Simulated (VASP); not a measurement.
# ZnCr3 (P-6m2) in VASP: single point with PBE

Aim: the single point of ZnCr3 with PBE.

Everything below comes from runs of VASP 6.6.1. Logs are shortened: lines on timing, memory, paths and dates and some standing lists are left out, and cuts for length are marked.

## 1. The cell of the first run

It takes space group P-6m2 (No. 187, hexagonal). Conventional cell: a = 2.752 Å, b = 2.752 Å, c = 9.024 Å, α = 90.00°, β = 90.00°, γ = 120.00°. Within 3.6 Å of Zn (site symmetry -6m2) lie 6 Zn at 2.75 Å and 6 Cr at 2.79 Å. Within 3.6 Å of Cr (site symmetry -6m2) lie 12 Cr at 2.73 to 2.75 Å. Cr (site symmetry 3m) has 9 Cr at 2.73 to 2.75 Å and 3 Zn at 2.79 Å within 3.6 Å.

## 2. Single point, PBE, collinear spin, ferromagnetic start (Cu replaced by Cr, lengths x 1.024, strained)

Contents of INCAR:

```
SYSTEM = ZnCr3
ALGO = Normal
EDIFF = 1E-6
ENCUT = 520
GGA = PE
ISIF = 2
ISMEAR = 0
ISPIN = 2
LASPH = .TRUE.
LCHARG = .FALSE.
LMAXMIX = 4
LORBIT = 11
LREAL = .FALSE.
LWAVE = .FALSE.
MAGMOM = 0 3 3 3
NBANDS = 36
NELM = 150
PREC = Accurate
SIGMA = 0.1
```

Contents of KPOINTS:

```
k-points
0
G
  9 9 2
  0 0 0
```

Contents of POSCAR:

```
ZnCr3
1.0
    2.7524350876      0.0000000000      0.0000000000
   -1.3762175438      2.3836787081      0.0000000000
    0.0000000000      0.0000000000      9.0236869991
Zn Cr
1 3
Direct
    0.6666666700      0.3333333300      0.0000000000
    0.6666666700      0.3333333300      0.5000000000
    0.3333333300      0.6666666700      0.2540725300
    0.3333333300      0.6666666700      0.7459274700
```

Potentials or basis: VASP PAW PBE potentials, release 64 (Zn, Cr_pv).

Launch:

```bash
$ cat potpaw_PBE.64/Zn/POTCAR potpaw_PBE.64/Cr_pv/POTCAR > POTCAR
$ mpirun -np 1 vasp_std > vasp.out
```

OUTCAR:

```text
SYSTEM = ZnCr3
   EDIFF = 1E-6
   ENCUT = 520
   GGA = PE
   ISIF = 2
   ISMEAR = 0
   ISPIN = 2
   LASPH = .TRUE.
   LORBIT = 11
   LREAL = .FALSE.
   NELM = 150
   PREC = Accurate

 ion  position               nearest neighbor table
   1  0.667  0.333  0.000-   3 2.79   4 2.79   3 2.79   4 2.79   3 2.79   4 2.79
   2  0.667  0.333  0.500-   3 2.73   4 2.73   3 2.73   4 2.73   3 2.73   4 2.73
   3  0.333  0.667  0.254-   2 2.73   2 2.73   2 2.73   1 2.79   1 2.79   1 2.79
   4  0.333  0.667  0.746-   2 2.73   2 2.73   2 2.73   1 2.79   1 2.79   1 2.79

  LATTYP: Found a hexagonal cell.
 ALAT       =     2.7524350876
 C/A-ratio  =     3.2784377149

  Lattice vectors:

 A1 = (   2.7524350876,   0.0000000000,   0.0000000000)
 A2 = (  -1.3762175438,   2.3836787081,   0.0000000000)
 A3 = (   0.0000000000,   0.0000000000,   9.0236869991)

Analysis of symmetry for initial positions (statically):
=====================================================================
 Subroutine PRICEL returns:
 Original cell was already a primitive cell.

 Routine SETGRP: Setting up the symmetry group for a
 hexagonal supercell.

 Subroutine GETGRP returns: Found 12 space group operations
 (whereof 12 operations were pure point group operations)
 out of a pool of 24 trial point group operations.

The static configuration has the point symmetry D_3h.

Analysis of symmetry for dynamics (positions and initial velocities):
=====================================================================
 Subroutine PRICEL returns:
 Original cell was already a primitive cell.

 Routine SETGRP: Setting up the symmetry group for a
 hexagonal supercell.

 Subroutine GETGRP returns: Found 12 space group operations
 (whereof 12 operations were pure point group operations)
 out of a pool of 24 trial point group operations.

The dynamic configuration has the point symmetry D_3h.

Analysis of structural, dynamic, and magnetic symmetry:
=====================================================================
 Subroutine PRICEL returns:
 Original cell was already a primitive cell.

 Routine SETGRP: Setting up the symmetry group for a
 hexagonal supercell.

 Subroutine GETGRP returns: Found 12 space group operations
 (whereof 12 operations were pure point group operations)
 out of a pool of 24 trial point group operations.

The overall configuration has the point symmetry D_3h.

 Subroutine INISYM returns: Found 12 space group operations
 (whereof 12 operations are pure point group operations),
 and found     1 'primitive' translations

----------------------------------------------------------------------------------------

                                     Primitive cell

  volume of cell :      59.2037

  direct lattice vectors                    reciprocal lattice vectors
     2.752435088  0.000000000  0.000000000     0.363314653  0.209759813  0.000000000
    -1.376217544  2.383678708  0.000000000     0.000000000  0.419519626  0.000000000
     0.000000000  0.000000000  9.023686999     0.000000000  0.000000000  0.110819447

  length of vectors
     2.752435088  2.752435088  9.023686999     0.419519626  0.419519626  0.110819447

  position of ions in fractional coordinates (direct lattice)
     0.666666670  0.333333330  0.000000000
     0.666666670  0.333333330  0.500000000
     0.333333330  0.666666670  0.254072530
     0.333333330  0.666666670  0.745927470

  ion indices of the primitive-cell ions
   primitive index   ion index
                 1           1
                 2           2
                 3           3
                 4           4

----------------------------------------------------------------------------------------

 KPOINTS: k-points

Automatic generation of k-mesh.
 Grid dimensions read from file:
 generate k-points for:    9    9    2

 Generating k-lattice:

  Cartesian coordinates                     Fractional coordinates (reciprocal lattice)
     0.040368295  0.023306646  0.000000000     0.111111111  0.000000000  0.000000000
     0.000000000  0.046613292  0.000000000     0.000000000  0.111111111  0.000000000
     0.000000000  0.000000000  0.055409723     0.000000000  0.000000000  0.500000000

  Length of vectors
     0.046613292  0.046613292  0.055409723

  Shift w.r.t. Gamma in fractional coordinates (k-lattice)
     0.000000000  0.000000000  0.000000000

 Subroutine IBZKPT returns following result:
 ===========================================

 Found     24 irreducible k-points:

 Following reciprocal coordinates:
            Coordinates               Weight
  0.000000  0.000000  0.000000      1.000000
  0.111111  0.000000  0.000000      6.000000
  0.222222 -0.000000  0.000000      6.000000
  0.333333 -0.000000  0.000000      6.000000
  0.444444 -0.000000  0.000000      6.000000
  0.111111  0.111111  0.000000      6.000000
[... 16 lines left out ...]
  0.333333  0.222222  0.500000     12.000000
  0.333333  0.333333  0.500000      2.000000
   k-points           NKPTS =     24   k-points in BZ     NKDIM =     24   number of bands    NBANDS=     36
   number of dos      NEDOS =    301   number of ions     NIONS =      4
   total plane-waves  NPLWV =  28000
   dimension x,y,z NGX =    20 NGY =   20 NGZ =   70
   dimension x,y,z NGXF=    40 NGYF=   40 NGZF=  140
   ions per type =               1   3
   NGX,Y,Z   is equivalent  to a cutoff of  12.08, 12.08, 12.90 a.u.
   NGXF,Y,Z  is equivalent  to a cutoff of  24.16, 24.16, 25.79 a.u.
 SYSTEM =  ZnCr3
   PREC   = accura    normal or accurate (medium, high low for compatibility)
   ISTART =      0    job   : 0-new  1-cont  2-samecut
   ICHARG =      2    charge: 1-file 2-atom 10-const
   ISPIN  =      2    spin polarized calculation?
   LNONCOLLINEAR =      F non collinear calculations
   LSORBIT =      F    spin-orbit coupling
   LASPH  =      T    aspherical Exc in radial PAW
   ENCUT  =  520.0 eV  38.22 Ry    6.18 a.u.   5.12  5.12 16.78*2*pi/ulx,y,z
   NELM   =    150;   NELMIN=  2; NELMDL= -5     # of ELM steps
   EDIFF  = 0.1E-05   stopping-criterion for ELM
   LREAL  =      F    real-space projection
   EDIFFG = 0.1E-04   stopping-criterion for IOM
   NSW    =      0    number of steps for IOM
   IBRION =     -1    ionic relax: 0-MD 1-quasi-New 2-CG
   NFREE  =      0    steps in history (QN), initial steepest desc. (CG)
   ISIF   =      2    stress and relaxation
   ISYM   =      2    0-nonsym 1-usesym 2-fastsym
   POTIM  = 0.5000    time-step for ionic-motion
   TEBEG  =    0.0;   TEEND  =   0.0 temperature during run
   PSTRESS=    0.0 pullay stress
   NELECT =      48.0000    total number of electrons
   NUPDOWN=      -1.0000    fix difference up-down
   EMIN   =  10.00;   EMAX   =-10.00  energy-range for DOS
   EFERMI =   0.00;   METHOD = LEGACY
   ISMEAR =     0;   SIGMA  =   0.10  broadening in eV -4-tet -1-fermi 0-gaus
   EFERMI_NEDOS =   21; number of points for ismear=-14 and -15
   IALGO  =     38    algorithm
   IMIX   =      4    mixing-type and parameters
     AMIX     =   0.40;   BMIX     =  1.00
     AMIX_MAG =   1.60;   BMIX_MAG =  1.00
  volume/ion in A,a.u.               =      14.80        99.88
  Fermi-wavevector in a.u.,A,eV,Ry     =   1.526531  2.884725 31.705615  2.330297
  Thomas-Fermi vector in A             =   2.634552
   LORBIT       =     11    0 simple, 1 ext, 2 COOP (PROOUT), +10 PAW based schemes
   GGA     = PE    functional components
   LHFCALC =     F    Hartree Fock is set to
   AEXX    =    0.0000 exact exchange contribution
   IVDW    =     0    specifies the selected vdW correction
   LEPSILON=     F    determine dielectric tensor
   LRPA    =     F    only Hartree local field effects (RPA)
 spin polarized calculation
 Gauss-broadening in eV      SIGMA  =   0.10
  energy-cutoff  :      520.00
  volume of cell :       59.20
 maximum number of plane-waves:      1621
   NGX = 11   NGY = 11   NGZ = 33

 number of electron      48.0000014 magnetization       4.5202162

 Free energy of the ion-electron system (eV)
  ---------------------------------------------------
  ext. energy  EPLUGINS =         0.00000000
  ---------------------------------------------------
  free energy    TOTEN  =       -27.32917416 eV

  energy without entropy =      -27.30515320  energy(sigma->0) =      -27.31716368

 E-fermi :   6.5889     XC(G=0): -12.0898

 val. band max:        6.5861878661   @ k =   0.1111   0.0000   0.0000
 cond. band min:       6.6193410695   @ k =   0.2222  -0.0000   0.0000
 fundamental gap:      0.0331532035
 Fermi energy:         6.5888644557

 spin component 1

 k-point     1 :       0.0000    0.0000    0.0000
  band No.  band energies     occupation
      1     -37.1651      1.00000
      2     -37.1442      1.00000
      3     -37.0150      1.00000
      4     -37.0150      1.00000
      5     -37.0146      1.00000
      6     -37.0146      1.00000
[... 28 lines left out ...]
     35      12.8366      0.00000
     36      12.8400      0.00000
[... 865 lines left out ...]
      5     -37.1017      1.00000
      6     -37.0935      1.00000
[... 28 lines left out ...]
     35      12.4530      0.00000
     36      12.8445      0.00000
 Fermi energy:         6.5888644557

 spin component 2

 k-point     1 :       0.0000    0.0000    0.0000
  band No.  band energies     occupation
      1     -36.5670      1.00000
      2     -36.2828      1.00000
      3     -36.2828      1.00000
      4     -34.7914      1.00000
      5     -34.7914      1.00000
      6     -34.7910      1.00000
[... 28 lines left out ...]
     35      13.7242      0.00000
     36      15.9580      0.00000
[... 866 lines left out ...]
      6     -35.0184      1.00000
[... 28 lines left out ...]
     35      12.9015      0.00000
     36      13.7219      0.00000

------------------------ aborting loop because EDIFF is reached ----------------------------------------

  FORCE on cell =-STRESS in cart. coord.  units (eV):
  Direction    XX          YY          ZZ          XY          YZ          ZX
  --------------------------------------------------------------------------------------
  -------------------------------------------------------------------------------------
  Total       -4.9220976     -4.9220976     -6.9030480      0.0000000     -0.0000000      0.0000000
  in kB     -133.2023784   -133.2023784   -186.8110889      0.0000000     -0.0000000      0.0000000
  external PRESSURE =    -151.0719485 kB  Pullay stress =       0.0000000 kB

 VOLUME and BASIS-vectors are now :
 -----------------------------------------------------------------------------
  energy-cutoff  :      520.00
  volume of cell :       59.20
      direct lattice vectors                 reciprocal lattice vectors
     2.752435088  0.000000000  0.000000000     0.363314653  0.209759813  0.000000000
    -1.376217544  2.383678708  0.000000000     0.000000000  0.419519626  0.000000000
     0.000000000  0.000000000  9.023686999     0.000000000  0.000000000  0.110819447

 POSITION                                       TOTAL-FORCE (eV/Angst)
 -----------------------------------------------------------------------------------
      1.37622      0.79456      0.00000        -0.000000      0.000000      0.000000
      1.37622      0.79456      4.51184        -0.000000      0.000000      0.000000
     -0.00000      1.58912      2.29267         0.000000      0.000000      0.969404
     -0.00000      1.58912      6.73102         0.000000      0.000000     -0.969404
 -----------------------------------------------------------------------------------
    total drift:                                0.000004     -0.000002     -0.000000

  FREE ENERGIE OF THE ION-ELECTRON SYSTEM (eV)
  ---------------------------------------------------
  free  energy   TOTEN  =       -27.3291741632 eV

  energy  without entropy=      -27.3051532008  energy(sigma->0) =      -27.31716368

 total charge

# of ion       s       p       d       tot
------------------------------------------
    1        0.613   0.470   9.714  10.798
    2        0.368   6.253   4.048  10.669
    3        0.349   6.246   4.052  10.647
    4        0.349   6.246   4.052  10.647
--------------------------------------------------
tot          1.680  19.215  21.866  42.760

 magnetization (x)

# of ion       s       p       d       tot
------------------------------------------
    1       -0.022  -0.009   0.020  -0.011
    2       -0.015   0.001  -0.370  -0.383
    3        0.019   0.044   2.225   2.288
    4        0.019   0.044   2.225   2.288
--------------------------------------------------
tot          0.001   0.080   4.100   4.181
```

It took 2.3 min on 1 thread of Intel Xeon Platinum 8488C (Sapphire Rapids), shared host; peak memory 0.23 GiB.

Results:

```yaml
Free_energy: -27.3292 eV
Pressure: -15.1 GPa
Largest_force: 0.969 eV/Å
Net_moment: 4.52 μB per cell
Site_moments: Zn -0.01; Cr -0.38, +2.29 μB
Valence_electrons_inside_the_program's_atomic_spheres: Zn 10.80; Cr 10.67, 10.65
```

Forces in eV/Å, atoms in the order of the input:
```
Zn   0.000  0.000  0.000
Cr   0.000  0.000  0.000
Cr   0.000  0.000  0.969
Cr   0.000  0.000 -0.969
```

Caveat: the cell differs from its parent crystal (Cu replaced by Cr, lengths x 1.024, strained).
